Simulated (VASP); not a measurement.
# HfVF6 (Fm-3m) in VASP: single point with r2SCAN+U

Aim: the single point of HfVF6 with r2SCAN+U.

Program: VASP 6.6.1. These are calculated values, not measurements. Logs are shortened: lines on timing, memory, paths and dates and some standing lists are left out, and cuts for length are marked.

**1. The cell of the first run**

It takes space group Fm-3m (No. 225, cubic). Conventional cell: a = 8.065 Å, b = 8.065 Å, c = 8.065 Å, α = 90.00°, β = 90.00°, γ = 90.00°. F (site symmetry 4mm) has 1 Hf at 1.98 Å and 1 V at 2.06 Å within 2.6 Å. Within 2.7 Å of V (site symmetry m-3m) lie 6 F at 2.06 Å. Within 2.6 Å of Hf (site symmetry m-3m) lie 6 F at 1.98 Å.

**2. Single point, r2SCAN+U, collinear spin, ferromagnetic start**

POSCAR reads:

```
HfVF6
1.0
    0.0000000000      4.0322677500      4.0322677500
    4.0322677500      0.0000000000      4.0322677500
    4.0322677500      4.0322677500      0.0000000000
F V Hf
6 1 1
Direct
    0.2449100000      0.2449100000      0.7550900000
    0.7550900000      0.7550900000      0.2449100000
    0.7550900000      0.2449100000      0.2449100000
    0.2449100000      0.7550900000      0.7550900000
    0.2449100000      0.7550900000      0.2449100000
    0.7550900000      0.2449100000      0.7550900000
    0.5000000000      0.5000000000      0.5000000000
    0.0000000000      0.0000000000      0.0000000000
```

INCAR.step1 reads:

```
SYSTEM = HfVF6
ALGO = Normal ; EDIFF = 1E-4
ENCUT = 520 ; GGA = PE
ISMEAR = -1 ; ISPIN = 2
LASPH = .True. ; LCHARG = .False.
LDAU = .True. ; LDAUJ = 0 0 0
LDAUL = -1 2 -1 ; LDAUTYPE = 2
LDAUU = 0 1.17 0 ; LMAXMIX = 4
LREAL = .False. ; LWAVE = .True.
MAGMOM = 0.01 0.01 0.01 0.01 0.01 0.01 2.49 0.01 ; NBANDS = 46
NELM = 150 ; PREC = Accurate
SIGMA = 0.022
```

INCAR.step2 reads:

```
SYSTEM = HfVF6
ALGO = Normal ; EDIFF = 1E-7
ENCUT = 520 ; ISIF = 2
ISMEAR = -1 ; ISPIN = 2
ISTART = 1 ; LASPH = .True.
LCHARG = .True. ; LDAU = .True.
LDAUJ = 0 0 0 ; LDAUL = -1 2 -1
LDAUPRINT = 1 ; LDAUTYPE = 2
LDAUU = 0 1.17 0 ; LELF = .True.
LMAXMIX = 4 ; LMIXTAU = .True.
LORBIT = 11 ; LREAL = .False.
LVHAR = .True. ; LWAVE = .False.
MAGMOM = 0.01 0.01 0.01 0.01 0.01 0.01 2.49 0.01 ; METAGGA = R2SCAN
NBANDS = 46 ; NELM = 150
PREC = Accurate ; SIGMA = 0.022
```

KPOINTS reads:

```
k-points
0
Gamma
  5 5 5
  0 0 0
```

Potentials or basis: VASP PAW PBE potentials, release 64 (F, V_sv, Hf_pv).

Started as:

```
cat potpaw_PBE.64/F/POTCAR potpaw_PBE.64/V_sv/POTCAR potpaw_PBE.64/Hf_pv/POTCAR > POTCAR
cp INCAR.step1 INCAR
mpirun -np 1 vasp_std > vasp.out
cp INCAR.step2 INCAR
mpirun -np 1 vasp_std > vasp.out
```

OUTCAR:

```text
SYSTEM = HfVF6
   EDIFF = 1E-7
   ENCUT = 520
   ISIF = 2
   ISMEAR = -1
   ISPIN = 2
   ISTART = 1
   LASPH = .True.
   LORBIT = 11
   LREAL = .False.
   METAGGA = R2SCAN
   NELM = 150
   PREC = Accurate

 ion  position               nearest neighbor table
   1  0.245  0.245  0.755-   8 1.98   7 2.06
   2  0.755  0.755  0.245-   8 1.98   7 2.06
   3  0.755  0.245  0.245-   8 1.98   7 2.06
   4  0.245  0.755  0.755-   8 1.98   7 2.06
   5  0.245  0.755  0.245-   8 1.98   7 2.06
   6  0.755  0.245  0.755-   8 1.98   7 2.06
   7  0.500  0.500  0.500-   1 2.06   2 2.06   3 2.06   4 2.06   5 2.06   6 2.06
   8  0.000  0.000  0.000-   1 1.98   2 1.98   3 1.98   4 1.98   5 1.98   6 1.98

  LATTYP: Found a face centered cubic cell.
 ALAT       =     8.0645355000

  Lattice vectors:

 A1 = (   0.0000000000,   4.0322677500,   4.0322677500)
 A2 = (   4.0322677500,   0.0000000000,   4.0322677500)
 A3 = (   4.0322677500,   4.0322677500,   0.0000000000)

Analysis of symmetry for initial positions (statically):
=====================================================================
 Subroutine PRICEL returns:
 Original cell was already a primitive cell.

 Routine SETGRP: Setting up the symmetry group for a
 face centered cubic supercell.

 Subroutine GETGRP returns: Found 48 space group operations
 (whereof 48 operations were pure point group operations)
 out of a pool of 48 trial point group operations.

The static configuration has the point symmetry O_h .

Analysis of symmetry for dynamics (positions and initial velocities):
=====================================================================
 Subroutine PRICEL returns:
 Original cell was already a primitive cell.

 Routine SETGRP: Setting up the symmetry group for a
 face centered cubic supercell.

 Subroutine GETGRP returns: Found 48 space group operations
 (whereof 48 operations were pure point group operations)
 out of a pool of 48 trial point group operations.

The dynamic configuration has the point symmetry O_h .

Analysis of structural, dynamic, and magnetic symmetry:
=====================================================================
 Subroutine PRICEL returns:
 Original cell was already a primitive cell.

 Routine SETGRP: Setting up the symmetry group for a
 face centered cubic supercell.

 Subroutine GETGRP returns: Found 48 space group operations
 (whereof 48 operations were pure point group operations)
 out of a pool of 48 trial point group operations.

The overall configuration has the point symmetry O_h .

 Subroutine INISYM returns: Found 48 space group operations
 (whereof 48 operations are pure point group operations),
 and found     1 'primitive' translations

----------------------------------------------------------------------------------------

                                     Primitive cell

  volume of cell :     131.1228

  direct lattice vectors                    reciprocal lattice vectors
     0.000000000  4.032267750  4.032267750    -0.123999702  0.123999702  0.123999702
     4.032267750  0.000000000  4.032267750     0.123999702 -0.123999702  0.123999702
     4.032267750  4.032267750  0.000000000     0.123999702  0.123999702 -0.123999702

  length of vectors
     5.702487739  5.702487739  5.702487739     0.214773784  0.214773784  0.214773784

  position of ions in fractional coordinates (direct lattice)
     0.244910000  0.244910000  0.755090000
     0.755090000  0.755090000  0.244910000
     0.755090000  0.244910000  0.244910000
     0.244910000  0.755090000  0.755090000
     0.244910000  0.755090000  0.244910000
     0.755090000  0.244910000  0.755090000
     0.500000000  0.500000000  0.500000000
     0.000000000  0.000000000  0.000000000

  ion indices of the primitive-cell ions
   primitive index   ion index
                 1           1
                 2           2
                 3           3
                 4           4
                 5           5
                 6           6
                 7           7
                 8           8

[... 61 lines left out ...]
   NFREE  =      0    steps in history (QN), initial steepest desc. (CG)
   ISIF   =      2    stress and relaxation
   ISYM   =      2    0-nonsym 1-usesym 2-fastsym
   POTIM  = 0.5000    time-step for ionic-motion
   TEBEG  =    0.0;   TEEND  =   0.0 temperature during run
   PSTRESS=    0.0 pullay stress
   NELECT =      65.0000    total number of electrons
   NUPDOWN=      -1.0000    fix difference up-down
   EMIN   =  10.00;   EMAX   =-10.00  energy-range for DOS
   EFERMI =   0.00;   METHOD = LEGACY
   ISMEAR =    -1;   SIGMA  =   0.02  broadening in eV -4-tet -1-fermi 0-gaus
   EFERMI_NEDOS =   21; number of points for ismear=-14 and -15
   IALGO  =     38    algorithm
   IMIX   =      4    mixing-type and parameters
     AMIX     =   0.40;   BMIX     =  1.00
     AMIX_MAG =   1.60;   BMIX_MAG =  1.00
  volume/ion in A,a.u.               =      16.39       110.61
  Fermi-wavevector in a.u.,A,eV,Ry     =   1.295647  2.448417 22.840105  1.678700
  Thomas-Fermi vector in A             =   2.427153
   LORBIT       =     11    0 simple, 1 ext, 2 COOP (PROOUT), +10 PAW based schemes
 LDA+U is selected, type is set to LDAUTYPE =  2
   angular momentum for each species LDAUL =    -1    2   -1
   U (eV)           for each species LDAUU =   0.0  1.2  0.0
   J (eV)           for each species LDAUJ =   0.0  0.0  0.0
   METAGGA = R2SCAN    functional components
   LHFCALC =     F    Hartree Fock is set to
   AEXX    =    0.0000 exact exchange contribution
   IVDW    =     0    specifies the selected vdW correction
   LEPSILON=     F    determine dielectric tensor
   LRPA    =     F    only Hartree local field effects (RPA)
 spin polarized calculation
  energy-cutoff  :      520.00
  volume of cell :      131.12
 maximum number of plane-waves:      3557
   NGX = 21   NGY = 21   NGZ = 21

atom =   7  type =  2  l = 2

 onsite density matrix

spin component  1

  0.9097 -0.0000 -0.0000 -0.0000  0.0000
 -0.0000  0.9097 -0.0000 -0.0000 -0.0000
 -0.0000 -0.0000  0.0884  0.0000  0.0000
 -0.0000 -0.0000  0.0000  0.9097 -0.0000
  0.0000 -0.0000  0.0000 -0.0000  0.0884

spin component  2

  0.0160 -0.0000 -0.0000  0.0000  0.0000
 -0.0000  0.0160 -0.0000 -0.0000 -0.0000
 -0.0000 -0.0000  0.0778 -0.0000 -0.0000
  0.0000 -0.0000 -0.0000  0.0160 -0.0000
  0.0000 -0.0000 -0.0000 -0.0000  0.0778

 occupancies and eigenvectors

  o =  0.0160  v =  0.0000  0.0000  0.0000  0.0000  0.0000  1.0000  0.0000  0.0000  0.0000  0.0000      0.0000  0.0000  0.0000  0.0000  0.0000  0.0000  0.0000  0.0000  0.0000  0.0000
  o =  0.0160  v =  0.0000  0.0000  0.0000  0.0000  0.0000  0.0000 -1.0000 -0.0000  0.0038  0.0000      0.0000  0.0000  0.0000  0.0000  0.0000  0.0000  0.0000  0.0000  0.0000  0.0000
  o =  0.0160  v =  0.0000  0.0000  0.0000  0.0000  0.0000  0.0000 -0.0038 -0.0000 -1.0000  0.0000      0.0000  0.0000  0.0000  0.0000  0.0000  0.0000  0.0000  0.0000  0.0000  0.0000
  o =  0.0778  v =  0.0000  0.0000  0.0000  0.0000  0.0000  0.0000  0.0000 -0.0492 -0.0000 -0.9988      0.0000  0.0000  0.0000  0.0000  0.0000  0.0000  0.0000  0.0000  0.0000  0.0000
  o =  0.0778  v =  0.0000  0.0000  0.0000  0.0000  0.0000  0.0000  0.0000 -0.9988  0.0000  0.0492      0.0000  0.0000  0.0000  0.0000  0.0000  0.0000  0.0000  0.0000  0.0000  0.0000
  o =  0.0884  v =  0.0000  0.0000 -0.9686 -0.0000  0.2487  0.0000  0.0000  0.0000  0.0000  0.0000      0.0000  0.0000  0.0000  0.0000  0.0000  0.0000  0.0000  0.0000  0.0000  0.0000
  o =  0.0884  v =  0.0000 -0.0000  0.2487  0.0000  0.9686  0.0000  0.0000  0.0000  0.0000  0.0000      0.0000  0.0000  0.0000  0.0000  0.0000  0.0000  0.0000  0.0000  0.0000  0.0000
  o =  0.9097  v =  1.0000  0.0000  0.0000  0.0000  0.0000  0.0000  0.0000  0.0000  0.0000  0.0000      0.0000  0.0000  0.0000  0.0000  0.0000  0.0000  0.0000  0.0000  0.0000  0.0000
  o =  0.9097  v =  0.0000  0.6079  0.0000 -0.7940 -0.0000  0.0000  0.0000  0.0000  0.0000  0.0000      0.0000  0.0000  0.0000  0.0000  0.0000  0.0000  0.0000  0.0000  0.0000  0.0000
  o =  0.9097  v =  0.0000  0.7940 -0.0000  0.6079 -0.0000  0.0000  0.0000  0.0000  0.0000  0.0000      0.0000  0.0000  0.0000  0.0000  0.0000  0.0000  0.0000  0.0000  0.0000  0.0000

 number of electron      65.0000027 magnetization       3.0000001

 Free energy of the ion-electron system (eV)
  ---------------------------------------------------
  ext. energy  EPLUGINS =         0.00000000
  ---------------------------------------------------
  free energy    TOTEN  =      -107.24817261 eV

  energy without entropy =     -107.24817261  energy(sigma->0) =     -107.24817261

 E-fermi :   2.0448     XC(G=0):  -8.7355

 val. band max:        1.4635060641   @ k =  -0.4000   0.4000   0.0000
 cond. band min:       4.2944135504   @ k =   0.0000   0.0000   0.0000
 fundamental gap:      2.8309074864
 Fermi energy:         2.0447581623

 spin component 1

 k-point     1 :       0.0000    0.0000    0.0000
  band No.  band energies     occupation
      1     -64.9965      1.00000
      2     -37.9222      1.00000
      3     -37.9220      1.00000
      4     -37.9218      1.00000
      5     -32.5195      1.00000
      6     -32.5195      1.00000
[... 459 lines left out ...]
     43       8.6463      0.00000
     44       9.9250      0.00000
 Fermi energy:         2.0447581623

 spin component 2

 k-point     1 :       0.0000    0.0000    0.0000
  band No.  band energies     occupation
      1     -61.8233      1.00000
      2     -34.7013      1.00000
      3     -34.7013      1.00000
      4     -34.7011      1.00000
      5     -32.4899      1.00000
      6     -32.4899      1.00000
[... 459 lines left out ...]
     43       8.8229      0.00000
     44      10.0570      0.00000
 [bands above 44 left out]

------------------------ aborting loop because EDIFF is reached ----------------------------------------

  FORCE on cell =-STRESS in cart. coord.  units (eV):
  Direction    XX          YY          ZZ          XY          YZ          ZX
  --------------------------------------------------------------------------------------
  -------------------------------------------------------------------------------------
  Total        2.0823831      2.0823831      2.0823831      0.0000000      0.0000000     -0.0000000
  in kB       25.4444535     25.4444535     25.4444535      0.0000000      0.0000000     -0.0000000
  external PRESSURE =      25.4444535 kB  Pullay stress =       0.0000000 kB

 VOLUME and BASIS-vectors are now :
 -----------------------------------------------------------------------------
  energy-cutoff  :      520.00
  volume of cell :      131.12
      direct lattice vectors                 reciprocal lattice vectors
     0.000000000  4.032267750  4.032267750    -0.123999702  0.123999702  0.123999702
     4.032267750  0.000000000  4.032267750     0.123999702 -0.123999702  0.123999702
     4.032267750  4.032267750  0.000000000     0.123999702  0.123999702 -0.123999702

 POSITION                                       TOTAL-FORCE (eV/Angst)
 -----------------------------------------------------------------------------------
      4.03227      4.03227      1.97509         0.000000      0.000000      0.147364
      4.03227      4.03227      6.08945         0.000000      0.000000     -0.147364
      1.97509      4.03227      4.03227         0.147364      0.000000     -0.000000
      6.08945      4.03227      4.03227        -0.147364      0.000000     -0.000000
      4.03227      1.97509      4.03227         0.000000      0.147364     -0.000000
      4.03227      6.08945      4.03227         0.000000     -0.147364     -0.000000
      4.03227      4.03227      4.03227        -0.000000      0.000000     -0.000000
      0.00000      0.00000      0.00000         0.000000      0.000000     -0.000000
 -----------------------------------------------------------------------------------
    total drift:                                0.000000     -0.000000      0.000000

  FREE ENERGIE OF THE ION-ELECTRON SYSTEM (eV)
  ---------------------------------------------------
  free  energy   TOTEN  =      -107.2481726101 eV

  energy  without entropy=     -107.2481726101  energy(sigma->0) =     -107.24817261

 total charge

# of ion       s       p       d       tot
------------------------------------------
    1        1.740   4.429   0.000   6.169
    2        1.740   4.429   0.000   6.169
    3        1.740   4.429   0.000   6.169
    4        1.740   4.429   0.000   6.169
    5        1.740   4.429   0.000   6.169
    6        1.740   4.429   0.000   6.169
    7        2.114   6.106   3.087  11.307
    8        0.322   6.724   1.453   8.498
--------------------------------------------------
tot         12.875  39.405   4.541  56.821

 magnetization (x)

# of ion       s       p       d       tot
------------------------------------------
    1       -0.000   0.005   0.000   0.004
    2       -0.000   0.005   0.000   0.004
    3       -0.000   0.005   0.000   0.004
    4       -0.000   0.005   0.000   0.004
    5       -0.000   0.005   0.000   0.004
    6       -0.000   0.005   0.000   0.004
    7        0.012   0.011   2.693   2.716
    8       -0.001  -0.001   0.034   0.032
--------------------------------------------------
tot          0.011   0.037   2.727   2.775
```

Wall time 17 min (1 thread of Intel Xeon 8259CL, shared host); peak memory 0.41 GiB.

What came out:

- Free energy: -107.2482 eV
- Pressure: 2.5 GPa
- Largest force: 0.147 eV/Å
- Band gap on the k mesh: 2.83 eV (least direct gap 3.09 eV)
- Net moment: 3.00 μB per cell
- Site moments: F +0.00; V +2.72; Hf +0.03 μB
- Valence electrons inside the program's atomic spheres: F 6.17; V 11.31; Hf 8.50

Forces in eV/Å, atoms in the order of the input:
```
F    0.000  0.000  0.147
F    0.000  0.000 -0.147
F    0.147  0.000  0.000
F   -0.147  0.000  0.000
F    0.000  0.147  0.000
F    0.000 -0.147  0.000
V    0.000  0.000  0.000
Hf   0.000  0.000  0.000
```

Levels at points of the mesh, in eV from the valence-band top:
Spin up:
```csv
k point,band 31,band 32,band 33,band 34,band 35,band 36,band 37,band 38
"(0.00, 0.00, 0.00)",-5.54,-0.30,-0.30,-0.30,2.83,3.57,3.57,3.57
```
Spin down:
```csv
k point,band 27,band 28,band 29,band 30,band 31,band 32,band 33,band 34,band 35,band 36
"(0.00, 0.00, 0.00)",-6.08,-6.08,-5.50,-5.50,-5.50,3.04,3.04,3.04,3.05,4.90
```

Eigenvalues of the final occupation matrices:
```csv
site,spin,trace,eigenvalues
site 7 d,1,2.91,0.09 0.09 0.91 0.91 0.91
site 7 d,2,0.20,0.02 0.02 0.02 0.08 0.08
```

Caveat: the PAW data sets were made with another functional, which shifts forces and pressure a little; spin-orbit coupling is left out, which moves the levels of the heavy elements; an odd mesh through Γ misses points on the zone boundary, where band edges can lie.
